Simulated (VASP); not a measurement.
# Lattice of SnAs, functional by functional, part 2 of 2

How much does the relaxed cell of SnAs depend on the functional? The starting structure is a computed structure from the Materials Project. The first relaxation on each setting starts from this cell expanded by 3 % in volume.

VASP 6.6.1.

Results so far: PBEsol 23.35 Å³ an atom; LDA 22.84 Å³ an atom; PBE 24.47 Å³ an atom; PBEsol + D3(BJ) 22.48 Å³ an atom.

**6. Relaxation with r2SCAN**

Level of this step: r2SCAN; plane waves and PAW (Sn_d, As) (VASP).

r2SCAN adds the kinetic-energy density, costs more than a GGA and is run with LASPH. This run starts from the cell of an earlier relaxation, which isn't shown; the restart sets up the plane waves anew.

INCAR reads:

```
SYSTEM = SnAs
PREC = Accurate
ENCUT = 450
EDIFF = 1E-06
NELM = 100
ISMEAR = 1
SIGMA = 0.15
LREAL = .FALSE.
ALGO = Normal
METAGGA = R2SCAN
LASPH = .TRUE.
NBANDS = 15
LORBIT = 11
LWAVE = .FALSE.
LCHARG = .FALSE.
KPAR = 4
IBRION = 2
NSW = 50
ISIF = 3
EDIFFG = -0.004
```

POSCAR reads:

```
SnAs
1.0
    0.0000000000      2.8755623056      2.8755623056
    2.8755623056      0.0000000000      2.8755623056
    2.8755623056      2.8755623056      0.0000000000
Sn As
1 1
Direct
    0.5000000000      0.5000000000      0.5000000000
    0.0000000000      0.0000000000      0.0000000000
```

KPOINTS reads:

```
Automatic mesh
0
Gamma
14 14 14
0 0 0
```

The projector-augmented-wave data sets are Sn_d and As (PBE family, release 64).

On the command line:

```console
> mpirun -np 4 vasp_std
```

Log:

```text
[banner, memory and clock lines left out]
running    4 mpi-ranks, on    1 nodes
[...]
[... a notice as in an earlier step ...]

 LDA part: xc-table for (None), standard interpolation
 POSCAR, INCAR and KPOINTS ok, starting setup
[...]
entering main loop
       N       E                     dE             d eps       ncg     rms          rms(c)
DAV:   1     0.702632943445E+02    0.70263E+02   -0.93183E+03  3183   0.151E+03
DAV:   2    -0.343573574371E+02   -0.10462E+03   -0.10184E+03  3407   0.346E+02
DAV:   3    -0.423170171984E+02   -0.79597E+01   -0.78929E+01  3946   0.834E+01
DAV:   4    -0.424867284828E+02   -0.16971E+00   -0.16968E+00  3695   0.135E+01
[...]
DAV:  10    -0.395578721501E+02   -0.91576E-05   -0.10099E-04  4156   0.131E-01    0.287E-02
DAV:  11    -0.395578777745E+02   -0.56243E-05   -0.12849E-05  3946   0.436E-02    0.510E-03
DAV:  12    -0.395578785293E+02   -0.75480E-06   -0.27888E-06  3540   0.272E-02
   1 F= -.39557879E+02 E0= -.39558321E+02  d E =-.395579E+02
[...]
reached required accuracy - stopping structural energy minimisation
```

The job ended after 1.9 min (4 MPI ranks of AMD EPYC 7R43, shared host; peak memory 0.67 GiB).

From OUTCAR (step 6):

```text
  Total       -0.0027888     -0.0027888     -0.0027888     -0.0000000     -0.0000000      0.0000000
  in kB       -0.0939576     -0.0939576     -0.0939576     -0.0000000     -0.0000000      0.0000000
  external PRESSURE =      -0.0939576 kB  Pullay stress =       0.0000000 kB

 POSITION                                       TOTAL-FORCE (eV/Angst)
 -----------------------------------------------------------------------------------
      2.87556      2.87556      2.87556        -0.000000     -0.000000     -0.000000
      0.00000      0.00000      0.00000         0.000000      0.000000      0.000000
 -----------------------------------------------------------------------------------
    total drift:                                0.000000      0.000000      0.000000

  FREE ENERGIE OF THE ION-ELECTRON SYSTEM (eV)
  ---------------------------------------------------
  free  energy   TOTEN  =       -39.5578785293 eV

  energy  without entropy=      -39.5592062473  energy(sigma->0) =      -39.55832110

[... 2 parts as in an earlier step ...]

[... 2 further parts left out ...]
[key lines of the parts left out:]
E-fermi :   6.7935
```

With r2SCAN the relaxed cell holds 23.778 Å³ an atom, -0.14 % against the starting cell, with a = 5.751 Å. That is +1.85 % from PBEsol.

**7. Relaxation with r2SCAN + rVV10**

rVV10 adds a nonlocal correlation energy for dispersion. This run starts from the cell of an earlier relaxation, which isn't shown; the restart sets up the plane waves anew.

INCAR, as its differences from that of step 6:

```diff
@@ -10,2 +10,6 @@
 METAGGA = R2SCAN
+LUSE_VDW = .TRUE.
+IVDW_NL = 2
+BPARAM = 11.95
+CPARAM = 0.0093
 LASPH = .TRUE.
```

POSCAR reads:

```
SnAs
1.0
    0.0000000000      2.8649663107      2.8649663107
    2.8649663107      0.0000000000      2.8649663107
    2.8649663107      2.8649663107      0.0000000000
Sn As
1 1
Direct
    0.5000000000      0.5000000000      0.5000000000
    0.0000000000      0.0000000000      0.0000000000
```

KPOINTS is that of step 6.

On the command line:

```console
> mpirun -np 4 vasp_std
```

Log:

```text
[banner, memory and clock lines left out]
running    4 mpi-ranks, on    1 nodes
[...]
|                                                                             |
|               ----> ADVICE to this user running VASP <----                  |
|                                                                             |
|     You have switched on vdW-DFT.                                           |
|     This routine was written and supplied by Jiri Klimes. We recommend      |
|     that you carefully read and cite the following publications:            |
|       J. Klimes, D.R. Bowler, A. Michelides                                 |
|          J. Phys.: Cond Matt. 22 022201 (2010)                              |
|       J. Klimes, D.R. Bowler, A. Michelides                                 |
|          Phys. Rev. B. 83, 195131 (2011)                                    |
|     and references therein.                                                 |
|                                                                             |

[...]
DAV:  10    -0.391159491768E+02   -0.62122E-05   -0.97989E-05  4107   0.126E-01    0.275E-02
Total rVV10 correction in eV:      0.4401432    21.5668758
Total rVV10 correction in eV:      0.4401432    21.5668758
Total rVV10 correction in eV:      0.4401432    21.5668758
Total rVV10 correction in eV:      0.4401432    21.5668758
DAV:  11    -0.391159539064E+02   -0.47296E-05   -0.11403E-05  4009   0.410E-02    0.485E-03
Total rVV10 correction in eV:      0.4401676    21.5668758
Total rVV10 correction in eV:      0.4401676    21.5668758
Total rVV10 correction in eV:      0.4401676    21.5668758
Total rVV10 correction in eV:      0.4401676    21.5668758
DAV:  12    -0.391159546608E+02   -0.75441E-06   -0.23658E-06  3386   0.252E-02
Total rVV10 correction in eV:      0.4401735    21.5668758
Total rVV10 correction in eV:      0.4401735    21.5668758
Total rVV10 correction in eV:      0.4401735    21.5668758
Total rVV10 correction in eV:      0.4401735    21.5668758
Total rVV10 correction in eV:      0.4401749    21.5668758
Total rVV10 correction in eV:      0.4401749    21.5668758
Total rVV10 correction in eV:      0.4401749    21.5668758
Total rVV10 correction in eV:      0.4401749    21.5668758
   1 F= -.39115955E+02 E0= -.39116349E+02  d E =-.391160E+02
[...]
reached required accuracy - stopping structural energy minimisation
```

Run time: 84 s. Hardware: 4 MPI ranks; peak memory 1.1 GiB; 5.5 min of CPU time.

From OUTCAR (step 7):

```text
  Total        0.0072488      0.0072488      0.0072488      0.0000000      0.0000000     -0.0000000
  in kB        0.2469375      0.2469375      0.2469375      0.0000000      0.0000000     -0.0000000
  external PRESSURE =       0.2469375 kB  Pullay stress =       0.0000000 kB

 POSITION                                       TOTAL-FORCE (eV/Angst)
 -----------------------------------------------------------------------------------
      2.86497      2.86497      2.86497         0.000000     -0.000000      0.000000
      0.00000      0.00000      0.00000        -0.000000      0.000000     -0.000000
 -----------------------------------------------------------------------------------
    total drift:                                0.000000      0.000000      0.000000

  FREE ENERGIE OF THE ION-ELECTRON SYSTEM (eV)
  ---------------------------------------------------
  free  energy   TOTEN  =       -39.1159546608 eV

  energy  without entropy=      -39.1171370224  energy(sigma->0) =      -39.11634878

[... 2 parts as in an earlier step ...]

[... 2 further parts left out ...]
[key lines of the parts left out:]
E-fermi :   6.9271
```

With r2SCAN + rVV10 the relaxed cell holds 23.516 Å³ an atom, -1.24 % against the starting cell, with a = 5.730 Å. That is +0.73 % from PBEsol.

**8. Relaxation with rev-vdW-DF2**

rev-vdW-DF2 revises the exchange of vdW-DF2 for solids.

INCAR, as its differences from that of step 7:

```diff
@@ -9,7 +9,8 @@
 ALGO = Normal
-METAGGA = R2SCAN
+GGA = MK
+AGGAC = 0
 LUSE_VDW = .TRUE.
-IVDW_NL = 2
-BPARAM = 11.95
-CPARAM = 0.0093
+PARAM1 = 0.1234
+PARAM2 = 0.711357
+ZAB_VDW = -1.8867
 LASPH = .TRUE.
```

POSCAR reads:

```
SnAs
1.0
    0.0000000000      2.9053566608      2.9053566608
    2.9053566608      0.0000000000      2.9053566608
    2.9053566608      2.9053566608      0.0000000000
Sn As
1 1
Direct
    0.5000000000      0.5000000000      0.5000000000
    0.0000000000      0.0000000000      0.0000000000
```

KPOINTS is that of step 7.

On the command line:

```console
> mpirun -np 4 vasp_std
```

Log:

```text
[banner, memory and clock lines left out]
running    4 mpi-ranks, on    1 nodes
[...]
[... a notice as in an earlier step ...]

 [... a notice as in an earlier step ...]

 LDA part: xc-table for (Slater+PW92), standard interpolation
 POSCAR, INCAR and KPOINTS ok, starting setup
[...]
entering main loop
       N       E                     dE             d eps       ncg     rms          rms(c)
DAV:   1     0.107813315778E+03    0.10781E+03   -0.89433E+03  3183   0.146E+03
DAV:   2     0.360530958046E+01   -0.10421E+03   -0.10137E+03  3316   0.344E+02
DAV:   3    -0.445835553442E+01   -0.80637E+01   -0.80078E+01  4016   0.827E+01
DAV:   4    -0.463392273514E+01   -0.17557E+00   -0.17552E+00  3526   0.134E+01
[...]
DAV:  10    -0.454022592401E+01   -0.20015E-05   -0.35568E-05  3631   0.424E-02    0.319E-02
DAV:  11    -0.454022599911E+01   -0.75092E-07   -0.10833E-05  4099   0.303E-02    0.897E-03
DAV:  12    -0.454022549653E+01    0.50257E-06   -0.19312E-06  3754   0.129E-02
[...]
DAV:   6    -0.454180735770E+01    0.34200E-05   -0.10891E-05  4044   0.503E-02    0.488E-03
DAV:   7    -0.454180742086E+01   -0.63163E-07   -0.10128E-06  2170   0.941E-03
   2 F= -.45418074E+01 E0= -.45423222E+01  d E =-.158192E-02
 trial-energy change:   -0.001582  1 .order   -0.001680   -0.005806    0.002446
 step:   0.6883(harm=  0.7036)  dis= 0.00000  next Energy=    -4.542192 (dE=-0.197E-02)
[...]
N       E                     dE             d eps       ncg     rms          rms(c)
DAV:   1    -0.454862332808E+01   -0.68160E-02   -0.13834E-01  3918   0.625E+00    0.435E-01
DAV:   2    -0.454353181618E+01    0.50915E-02   -0.82929E-03  3883   0.162E+00    0.197E-01
DAV:   3    -0.454225764803E+01    0.12742E-02   -0.36345E-03  3951   0.990E-01    0.274E-02
DAV:   4    -0.454222425929E+01    0.33389E-04   -0.13791E-04  3589   0.134E-01    0.140E-02
DAV:   5    -0.454220686991E+01    0.17389E-04   -0.10471E-05  4819   0.298E-02    0.377E-03
DAV:   6    -0.454220560664E+01    0.12633E-05   -0.18067E-06  2131   0.227E-02    0.140E-03
DAV:   7    -0.454220549289E+01    0.11375E-06   -0.20442E-07  1763   0.476E-03
   3 F= -.45422055E+01 E0= -.45427420E+01  d E =-.198000E-02
[...]
reached required accuracy - stopping structural energy minimisation
```

Run time: 90 s. Hardware: 4 MPI ranks; peak memory 1.4 GiB; 5.9 min of CPU time.

Parts of OUTCAR (step 8):

```text
  Total       -0.0005238     -0.0005238     -0.0005238      0.0000000      0.0000000     -0.0000000
  in kB       -0.0173534     -0.0173534     -0.0173534      0.0000000      0.0000000     -0.0000000
  external PRESSURE =      -0.0173534 kB  Pullay stress =       0.0000000 kB

 POSITION                                       TOTAL-FORCE (eV/Angst)
 -----------------------------------------------------------------------------------
      2.89169      2.89169      2.89169         0.000000     -0.000000      0.000000
      0.00000      0.00000      0.00000        -0.000000      0.000000     -0.000000
 -----------------------------------------------------------------------------------
    total drift:                                0.000000      0.000000      0.000000

  FREE ENERGIE OF THE ION-ELECTRON SYSTEM (eV)
  ---------------------------------------------------
  free  energy   TOTEN  =        -4.5422054929 eV

  energy  without entropy=       -4.5438151334  energy(sigma->0) =       -4.54274204

[... 2 parts as in an earlier step ...]

[... 2 further parts left out ...]
[key lines of the parts left out:]
E-fermi :   6.5229
```

With rev-vdW-DF2 the relaxed cell holds 24.180 Å³ an atom, +1.55 % against the starting cell, with a = 5.783 Å. That is +3.58 % from PBEsol.

**9. Relaxation with PBEsol + D4**

D4 lets the coefficients depend on atomic charges too. This run starts from the cell of an earlier relaxation, which isn't shown; the restart sets up the plane waves anew.

INCAR, as its differences from that of step 8:

```diff
@@ -9,9 +9,4 @@
 ALGO = Normal
-GGA = MK
-AGGAC = 0
-LUSE_VDW = .TRUE.
-PARAM1 = 0.1234
-PARAM2 = 0.711357
-ZAB_VDW = -1.8867
-LASPH = .TRUE.
+GGA = PS
+IVDW = 13
 NBANDS = 15
```

POSCAR reads:

```
SnAs
1.0
    0.0000000000      2.8357374377      2.8357374377
    2.8357374377      0.0000000000      2.8357374377
    2.8357374377      2.8357374377      0.0000000000
Sn As
1 1
Direct
    0.5000000000      0.5000000000      0.5000000000
    0.0000000000      0.0000000000      0.0000000000
```

KPOINTS is that of step 8.

On the command line:

```console
> mpirun -np 4 vasp_std
```

Log:

```text
[... set-up lines as in an earlier step ...]
 entering main loop
       N       E                     dE             d eps       ncg     rms          rms(c)
DAV:   1     0.102992793643E+03    0.10299E+03   -0.90126E+03  3162   0.151E+03
DAV:   2    -0.199142816184E+01   -0.10498E+03   -0.10237E+03  3351   0.347E+02
DAV:   3    -0.950035489334E+01   -0.75089E+01   -0.74431E+01  4079   0.801E+01
DAV:   4    -0.964975447439E+01   -0.14940E+00   -0.14938E+00  3512   0.124E+01
[...]
DAV:  10    -0.954147965253E+01    0.25898E-06   -0.26583E-05  3783   0.371E-02    0.314E-02
DAV:  11    -0.954147736466E+01    0.22879E-05   -0.79225E-06  4540   0.297E-02    0.483E-03
DAV:  12    -0.954147705383E+01    0.31083E-06   -0.86357E-07  2193   0.105E-02
   1 F= -.10075117E+02 E0= -.10075474E+02  d E =-.100751E+02
[...]
reached required accuracy - stopping structural energy minimisation
```

Elapsed: 16 s, on 4 MPI ranks; peak memory 0.66 GiB.

OUTCAR, selected parts (step 9):

```text
  Edisp (eV):   -0.53364

  Total      -0.00525    -0.00525    -0.00525    -0.00000    -0.00000    -0.00000
  in kB      -0.18440    -0.18440    -0.18440    -0.00000    -0.00000    -0.00000
  external pressure =       -0.18 kB  Pullay stress =        0.00 kB

 POSITION                                       TOTAL-FORCE (eV/Angst)
 -----------------------------------------------------------------------------------
      2.83574      2.83574      2.83574        -0.000000     -0.000000     -0.000000
      0.00000      0.00000      0.00000         0.000000      0.000000      0.000000
 -----------------------------------------------------------------------------------
    total drift:                                0.000000      0.000000      0.000000

  FREE ENERGIE OF THE ION-ELECTRON SYSTEM (eV)
  ---------------------------------------------------
  free  energy   TOTEN  =       -10.0751174422 eV

  energy  without entropy=      -10.0761871371  energy(sigma->0) =      -10.07547401

[... 2 parts as in an earlier step ...]

[... 2 further parts left out ...]
[key lines of the parts left out:]
E-fermi :   7.2307
```

With PBEsol + D4 the relaxed cell holds 22.803 Å³ an atom, -4.23 % against the starting cell, with a = 5.671 Å. That is -2.32 % from PBEsol.

**10. All runs side by side**

```csv
level,volume (Å³/atom),against the starting cell (%),a (Å),pressure left (GPa),core minutes
PBEsol,23.345,-1.95,5.716,-0.02,6.8
LDA,22.839,-4.08,5.6744,-0.02,6.53
PBE,24.473,2.78,5.8066,0.0,4.13
PBEsol + D3(BJ),22.484,-5.57,5.6449,-0.02,7.07
r2SCAN,23.778,-0.14,5.7511,-0.01,58.7
r2SCAN + rVV10,23.516,-1.24,5.7299,0.02,22.8
rev-vdW-DF2,24.18,1.55,5.7834,0.0,6.0
PBEsol + D4,22.803,-4.23,5.6715,-0.02,3.57
```

Core minutes are wall time times ranks, summed over the relaxations behind a row (those for a bulk modulus apart), on shared hosts.

**11. Outcome**

| Item | Value |
| --- | --- |
| volume, PBEsol | 23.35 Å³/atom |
| volume, LDA | 22.84 Å³/atom |
| volume, PBE | 24.47 Å³/atom |
| volume, PBEsol + D3(BJ) | 22.48 Å³/atom |
| volume, r2SCAN | 23.78 Å³/atom |
| volume, r2SCAN + rVV10 | 23.52 Å³/atom |
| volume, rev-vdW-DF2 | 24.18 Å³/atom |
| volume, PBEsol + D4 | 22.80 Å³/atom |

What this shows: Across 8 levels the volume of SnAs spans 8.8 %, from 22.48 Å³ an atom (PBEsol + D3(BJ)) to 24.47 Å³ (PBE). Adding D3(BJ) to PBEsol changes the volume by -3.7 %. Adding rVV10 to r2SCAN changes the volume by -1.1 %. Adding D4 to PBEsol changes the volume by -2.3 %. LASPH is on in some of these runs and off in others, which adds a little to the differences. All runs keep the symmetry of the start, so they can't find a distortion of lower symmetry. Further runs on this material are not shown.

[Lines on the potential files, build, host, timing and source positions are cut from VASP's logs without a mark.]

[Logs are printed without paths, hosts, clocks, repeated set-up lines and the standing remarks that a program may print on its own settings, such as how far it seeks lower states.]

[Hosts, paths, dates, database ids (printed as entryN), source tags and the programs' standing remarks are cut or masked in the printed files.]
